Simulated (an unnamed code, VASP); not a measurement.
**AlH3 in two plane-wave programs**

One calculation is typed for both programs; each brings its own data sets. How far apart do they land? The cell is taken from a series of runs on this material, whose earlier steps may have relaxed, scaled, displaced or heated it; both programs get it as it stands.

Calculated with the unnamed code; plane waves, with VASP 6.6.1 beside it; LDA.

### 1. The starting structure

Symmetry: Fd-3m, No. 227, cubic system. Conventional cell: a = 8.979 Å, b = 8.979 Å, c = 8.979 Å, α = 90.00°, β = 90.00°, γ = 90.00°. Nearest to Al lie 6 H at 1.71 Å. Nearest to H lie 2 Al at 1.71 Å. Farther neighbours are not listed.

### 2. The unnamed code: single point, LDA

The unnamed code runs on its default PAW (the set named soft_2) files.

A single point takes one fixed geometry, so differences don't come from the geometry; what else differs is listed under the comparison.

The input, input.yaml:

```yaml
crystal:
  lattice:
    - [0.0, 4.48935055, 4.48935055]
    - [4.48935055, 0.0, 4.48935055]
    - [4.48935055, 4.48935055, 0.0]
  atoms:
    - { symbol: Al, position: [0.625, 0.125, 0.125] }
    - { symbol: Al, position: [0.125, 0.625, 0.125] }
    - { symbol: Al, position: [0.125, 0.125, 0.625] }
    - { symbol: Al, position: [0.125, 0.125, 0.125] }
    - { symbol: H, position: [0.80509041, 0.80509041, 0.19490959] }
    - { symbol: H, position: [0.19490959, 0.19490959, 0.80509041] }
    - { symbol: H, position: [0.80509041, 0.19490959, 0.80509041] }
    - { symbol: H, position: [0.19490959, 0.80509041, 0.19490959] }
    - { symbol: H, position: [0.19490959, 0.80509041, 0.80509041] }
    - { symbol: H, position: [0.80509041, 0.19490959, 0.19490959] }
    - { symbol: H, position: [0.44490959, 0.44490959, 0.05509041] }
    - { symbol: H, position: [0.05509041, 0.05509041, 0.44490959] }
    - { symbol: H, position: [0.44490959, 0.05509041, 0.44490959] }
    - { symbol: H, position: [0.05509041, 0.44490959, 0.05509041] }
    - { symbol: H, position: [0.05509041, 0.44490959, 0.44490959] }
    - { symbol: H, position: [0.44490959, 0.05509041, 0.05509041] }
kpoints:
  mp_grid: { grid: [4, 4, 4] }
  band_path:
    path:
      - [[0.0, 0.0, 0.0], [0.5, 0.0, 0.5], [0.625, 0.25, 0.625]]
      - [[0.375, 0.375, 0.75], [0.0, 0.0, 0.0], [0.5, 0.5, 0.5], [0.5, 0.25, 0.75], [0.5, 0.0, 0.5]]
    npoints: 10
hamiltonian:
  xc: lda
scf:
  occupations: { method: fermi_dirac, width: 0.02 }
  n_extra_bands: 9
output:
  eigenvalues: true
  forces: true
  stress: true
  write_density: true
  write_potential: true
  elf: true
  volumetric_format: npy
```

Command:

```
dft run input.yaml --threads 3 --pin off --max-ram 92160MiB --backend cuda --events-out ev --progress --plain --runs-dir out --devices 1 --max-vram 13GiB
```

Numbers of over 12 decimals in the logs are rounded to 6 here.

The log of the run:

```text
scf.n_extra_bands = 9 over 12 filled bands (N_el = 24.0): the run solves 21 bands
GPUs: using 1 of 1 available (devices: 1).
Engine: dft, x86_64-unknown-linux-gnu
Pseudopotentials: kind: paw
Pseudopotential: Al, paw, valence charge 3, recommended cutoff 420 eV (normal), Al.paw
Pseudopotential: H, paw, valence charge 1, recommended cutoff 420 eV (normal), H.paw
Functional definition: SPW92
  exchange = slater_x
  correlation = pw_c
device memory: the entry about to start is reckoned to put 2.8 GiB on a device that reports 57.3 GiB free (of which the cap on the GPU budget leaves the run 13.0 GiB)
GPU FFT provider: cuFFT
GPU libraries: cuBLAS 13.8.2, cuFFT 12.4.0, cuSOLVER 12.3.4
Crystal: 16 atoms, lattice volume = 180.959 Å³
Basis set: ecut = 420 eV, 3527 PW (Γ)
Bands: 21, of which v1, the nominal top of the filled ones, is band 12 counted from 1 (11 counted from 0)
Symmetry: 48 space group operations
Space group: Fd-3m (ITA 227), of the structure as read, at distance tolerance 5.7e-5 Å
k-points: 8 of 64
Non-local potential: Al, projectors of the file, l = 0: 2, l = 1: 2, l = 2: 1
Non-local potential: H, projectors of the file, l = 0: 2, l = 1: 1
PAW form: soft (Blöchl's): semilocal exchange-correlation on the pseudo side does not see the compensation charge
PAW frozen core: Al, regenerated for the run's functional, and the local potential with it (the file was generated under x = pbe(κ = 0.804, μ = 0.219515), c = pbe(β = 0.066725))
PAW one-centre angular grid: Al, 110 points (default); XC on 64 Gauss nodes
PAW one-centre angular grid: H, 110 points (default); XC on 64 Gauss nodes
Initial density: superposition of atomic densities (neutral atoms: chi_scale 0, normalization atom), corrected by the library's trained network
Initial wavefunctions: pseudopotential atomic-orbital guess
GPU buffer pool allocated for 91125 grid points (all kernels)
GPU transforms: local potential and band sums: pruned to the plane-wave sphere, on 45×45×45
Functional: x = slater, c = lda
SCF iter   1: F=—  HF=-2238.994296 eV  |F-HF|=—  |Δ(HF+E_count)|=         —  Δρ=1.18e-2  dr2=1.80e-1  ethr=1.77e-3  ⟨swp⟩=7.1  Hψ=1098  notcnv=0  defer=1
preconditioner: auto → none  [insulator: Δε(μ)=2.691 eV  Ē_g=9.219 eV  σ=0.020 eV  W_gap=1.00  n_scr=14 (ndim 8)  ℏωp=13.5 eV  f_vac=0.153  D(μ)=0.00/eV (n_scr^D=0)  ε∞_Penn≈3.2]
SCF iter   2: F=—  HF=-2238.936591 eV  |F-HF|=—  |Δ(HF+E_count)|=   5.77e-2  Δρ=3.78e-3  dr2=1.85e-2  ethr=7.50e-4  ⟨swp⟩=2.9  Hψ=348  notcnv=0  defer=19
SCF iter   3: F=—  HF=-2238.932088 eV  |F-HF|=—  |Δ(HF+E_count)|=   4.50e-3  Δρ=2.46e-4  dr2=8.98e-5  ethr=7.73e-5  ⟨swp⟩=3.2  Hψ=290  notcnv=0  defer=25
SCF iter   4: F=—  HF=-2238.932174 eV  |F-HF|=—  |Δ(HF+E_count)|=   8.56e-5  Δρ=6.67e-5  dr2=5.75e-6  ethr=3.74e-7  ⟨swp⟩=2.4  Hψ=227  notcnv=0  defer=25
iter 5 did not close the SCF: its close was put off for the readings that it lacked (scf_convergence_deferred on its scf_iter line)
SCF iter   5: F=-2238.932183 eV  HF=-2238.932183 eV  |F-HF|=3.82e-9  |Δ(HF+E_count)|=   9.19e-6  Δρ=3.66e-6  dr2=1.60e-8  ethr=2.40e-8  ⟨swp⟩=2.1  Hψ=218  notcnv=0  defer=25
SCF iter   6: F=-2238.932183 eV  HF=-2238.932183 eV  |F-HF|=1.55e-11  |Δ(HF+E_count)|=   1.09e-8  Δρ=2.82e-7  dr2=9.87e-11  ethr=6.68e-11  ⟨swp⟩=12.1  Hψ=1280  notcnv=0
SCF 1 converged in 6 iterations: F = -2238.932183 eV  dr2 = 9.87e-11
  greatest PAW one-centre occupation: 0.402 electrons in one spin orbital (limit 2), on the Al atom at site 3 (counted from 0), in its partial waves of l = 0
device memory: the entry about to start is reckoned to put 3.0 GiB on a device that reports 57.3 GiB free (of which the cap on the GPU budget leaves the run 13.0 GiB)
NSCF: frozen V_eff on 62 k-points, pencils in batches of 32, up to order 96
SCF converged after 6 iterations
Free energy (F): -2238.932183 eV
Harris-Foulkes:  -2238.932183 eV  (|F-HF|=1.55e-11)
Internal energy: -2238.932183 eV  (E = F + TS)
E sigma→0 (E₀):  -2238.932183 eV
Fermi energy:    1.265616 eV
--- Per-component energies (eV) ---
  E_band       = -98.833697
  E_kinetic    = 262.061551
  E_local      = -405.152317  (includes V_loc(G=0)·N_el)
  E_nonlocal   = 58.936666
  E_hartree    = 132.671455
  E_xc         = -263.935543
  E_vxc        = -256.465397  (∫ρ·V_xc dr)
  E_paw        = -1779.057652  (= ΣΔE_a)
  E_vpaw       = -23.541986  (= ΣTr[D̂ρ^β])
  E_aug_tail   = -0.015109  (compensation charges beyond the density's cutoff)
  E_ewald      = -244.664101
  E_core_change = 0.222866  (= ΣΔE_core)
  E_smearing   = -0.000000  (= −TS)
  E_closure    = 0.000000  (closes the sum)
  Σ components = -2238.932183   (vs F -2238.932183, Δ=0.00e0)
--- Forces (eV/Å), atoms counted from 1 ---
  atom   1  Al    -0.00000000     0.00000000    -0.00000000
  atom   2  Al     0.00000000    -0.00000000    -0.00000000
  atom   3  Al    -0.00000000     0.00000000     0.00000000
  atom   4  Al    -0.00000000     0.00000000     0.00000000
  atom   5  H      0.00000000    -0.00000000    -0.07168962
  atom   6  H     -0.00000000    -0.00000000     0.07168962
  atom   7  H     -0.00000000    -0.07168962     0.00000000
  atom   8  H      0.00000000     0.07168962     0.00000000
  atom   9  H     -0.07168962     0.00000000    -0.00000000
  atom  10  H      0.07168962    -0.00000000    -0.00000000
  atom  11  H      0.00000000     0.00000000     0.07168962
  atom  12  H     -0.00000000     0.00000000    -0.07168962
  atom  13  H      0.00000000     0.07168962    -0.00000000
  atom  14  H     -0.00000000    -0.07168962    -0.00000000
  atom  15  H      0.07168962    -0.00000000     0.00000000
  atom  16  H     -0.07168962     0.00000000     0.00000000
  max |Σ_I F_I| component: 1.39e-17 eV/Å
--- Stress (GPa, compression-positive) ---
        0.168098      -0.000000      -0.000000
        0.000000       0.168098       0.000000
       -0.000000      -0.000000       0.168098
  P = ⅓ Tr σ = 0.1681 GPa (1.681 kbar)
--- Band table (eV; the first three rows and the last of 8) ---
  k-point 0: bands = [... 8 lower, -3.7129, -3.7129, -0.1473, -0.1473, 2.9238, 4.3709, 4.3709, 4.3709, ... 5 higher]
  k-point 1: bands = [... 8 lower, -3.2479, -2.9487, -0.6356, -0.6356, 3.4887, 3.9614, 4.7897, 4.9395, ... 5 higher]
  k-point 2: bands = [... 8 lower, -2.3337, -1.9220, -1.5073, -1.5073, 3.0893, 3.8688, 4.8745, 4.8745, ... 5 higher]
  k-point 7: bands = [... 8 lower, -2.0786, -2.0786, -1.3258, -1.3258, 3.0357, 3.0357, 4.7453, 4.7453, ... 5 higher]
```

Elapsed: 9 s, on 1 × NVIDIA H100 80GB HBM3 (shared by up to 6 runs) with 3 threads of AMD EPYC 7R13 (Zen 3), shared host; peak memory 0.93 GiB.

### 3. VASP: single point, LDA

The same cell, functional (in two slightly different forms), mesh and smearing now go to VASP, with its own data sets.

Lines of VASP's logs that name or quote its potential files are left out.

The input, INCAR:

```
SYSTEM = AlH3
PREC = Accurate
ENCUT = 500
EDIFF = 1E-06
NELM = 120
ISMEAR = -1
SIGMA = 0.02
LREAL = .FALSE.
ALGO = Normal
GGA = PW92
NBANDS = 28
LORBIT = 11
LWAVE = .FALSE.
LCHARG = .FALSE.
ISIF = 2
LASPH = .TRUE.
GGA_COMPAT = .FALSE.
EFERMI = MIDGAP
KPAR = 4
```

The input, POSCAR:

```
AlH3
1.0
    0.0000000000      4.4893505500      4.4893505500
    4.4893505500      0.0000000000      4.4893505500
    4.4893505500      4.4893505500      0.0000000000
Al H
4 12
Direct
    0.6250000000      0.1250000000      0.1250000000
    0.1250000000      0.6250000000      0.1250000000
    0.1250000000      0.1250000000      0.6250000000
    0.1250000000      0.1250000000      0.1250000000
    0.8050904100      0.8050904100      0.1949095900
    0.1949095900      0.1949095900      0.8050904100
    0.8050904100      0.1949095900      0.8050904100
    0.1949095900      0.8050904100      0.1949095900
    0.1949095900      0.8050904100      0.8050904100
    0.8050904100      0.1949095900      0.1949095900
    0.4449095900      0.4449095900      0.0550904100
    0.0550904100      0.0550904100      0.4449095900
    0.4449095900      0.0550904100      0.4449095900
    0.0550904100      0.4449095900      0.0550904100
    0.0550904100      0.4449095900      0.4449095900
    0.4449095900      0.0550904100      0.0550904100
```

The input, KPOINTS:

```
Automatic mesh
0
Gamma
4 4 4
0 0 0
```

The projector-augmented-wave data sets are Al and H (LDA family, release 64).

Command:

```
mpirun -np 4 vasp_std
```

The log of the run:

```text
[banner, memory and clock lines left out]
running    4 mpi-ranks, on    1 nodes
 distrk:  each k-point on    1 cores,    4 groups
 distr:  one band on    1 cores,    1 groups

 POSCAR found type information on POSCAR AlH
 POSCAR found :  2 types and      16 ions
|                                                                             |
|               ----> ADVICE to this user running VASP <----                  |
|                                                                             |
|     You enforced a specific xc type in the INCAR file but a different       |
|     [... a line on the potential file left out ...]
|     I HOPE YOU KNOW WHAT YOU ARE DOING!                                     |
|                                                                             |

 LDA part: xc-table for (Slater(with rela. corr.)+PW92), standard interpolation
 POSCAR, INCAR and KPOINTS ok, starting setup
 FFT: planning ... GRIDC
 FFT: planning ... GRID_SOFT
 FFT: planning ... GRID
 WAVECAR not read
 entering main loop
       N       E                     dE             d eps       ncg     rms          rms(c)
DAV:   1     0.185466513318E+02    0.18547E+02   -0.80175E+03   448   0.645E+02
DAV:   2    -0.575425844822E+02   -0.76089E+02   -0.72906E+02   584   0.115E+02
DAV:   3    -0.623849069806E+02   -0.48423E+01   -0.48218E+01   572   0.283E+01
DAV:   4    -0.624488674154E+02   -0.63960E-01   -0.63948E-01   576   0.365E+00
DAV:   5    -0.624508313434E+02   -0.19639E-02   -0.19639E-02   608   0.589E-01    0.117E+01
DAV:   6    -0.598067365635E+02    0.26441E+01   -0.11779E+00   520   0.381E+00    0.616E+00
DAV:   7    -0.586041742429E+02    0.12026E+01   -0.19864E+00   492   0.512E+00    0.859E-01
DAV:   8    -0.586046421921E+02   -0.46795E-03   -0.65003E-02   540   0.100E+00    0.329E-01
DAV:   9    -0.586087356836E+02   -0.40935E-02   -0.83925E-03   496   0.332E-01    0.168E-01
DAV:  10    -0.586094341548E+02   -0.69847E-03   -0.13291E-03   520   0.131E-01    0.270E-02
DAV:  11    -0.586095227617E+02   -0.88607E-04   -0.98100E-05   540   0.356E-02    0.191E-02
DAV:  12    -0.586095337321E+02   -0.10970E-04   -0.16335E-05   512   0.138E-02    0.198E-03
DAV:  13    -0.586095341286E+02   -0.39651E-06   -0.87428E-07   512   0.368E-03
   1 F= -.58609534E+02 E0= -.58609534E+02  d E =0.000000E+00
```

[end of part 1 of 2]

[Lines on the potential files, build, host, timing and source positions are cut from VASP's logs without a mark.]

[Logs are printed without paths, hosts, clocks, repeated set-up lines and the standing remarks that a program may print on its own settings, such as how far it seeks lower states.]

[Hosts, paths, dates, database ids (printed as entryN), source tags and the programs' standing remarks are cut or masked in the printed files.]

[VASP runs that did not converge can be left out without a line of their own.]
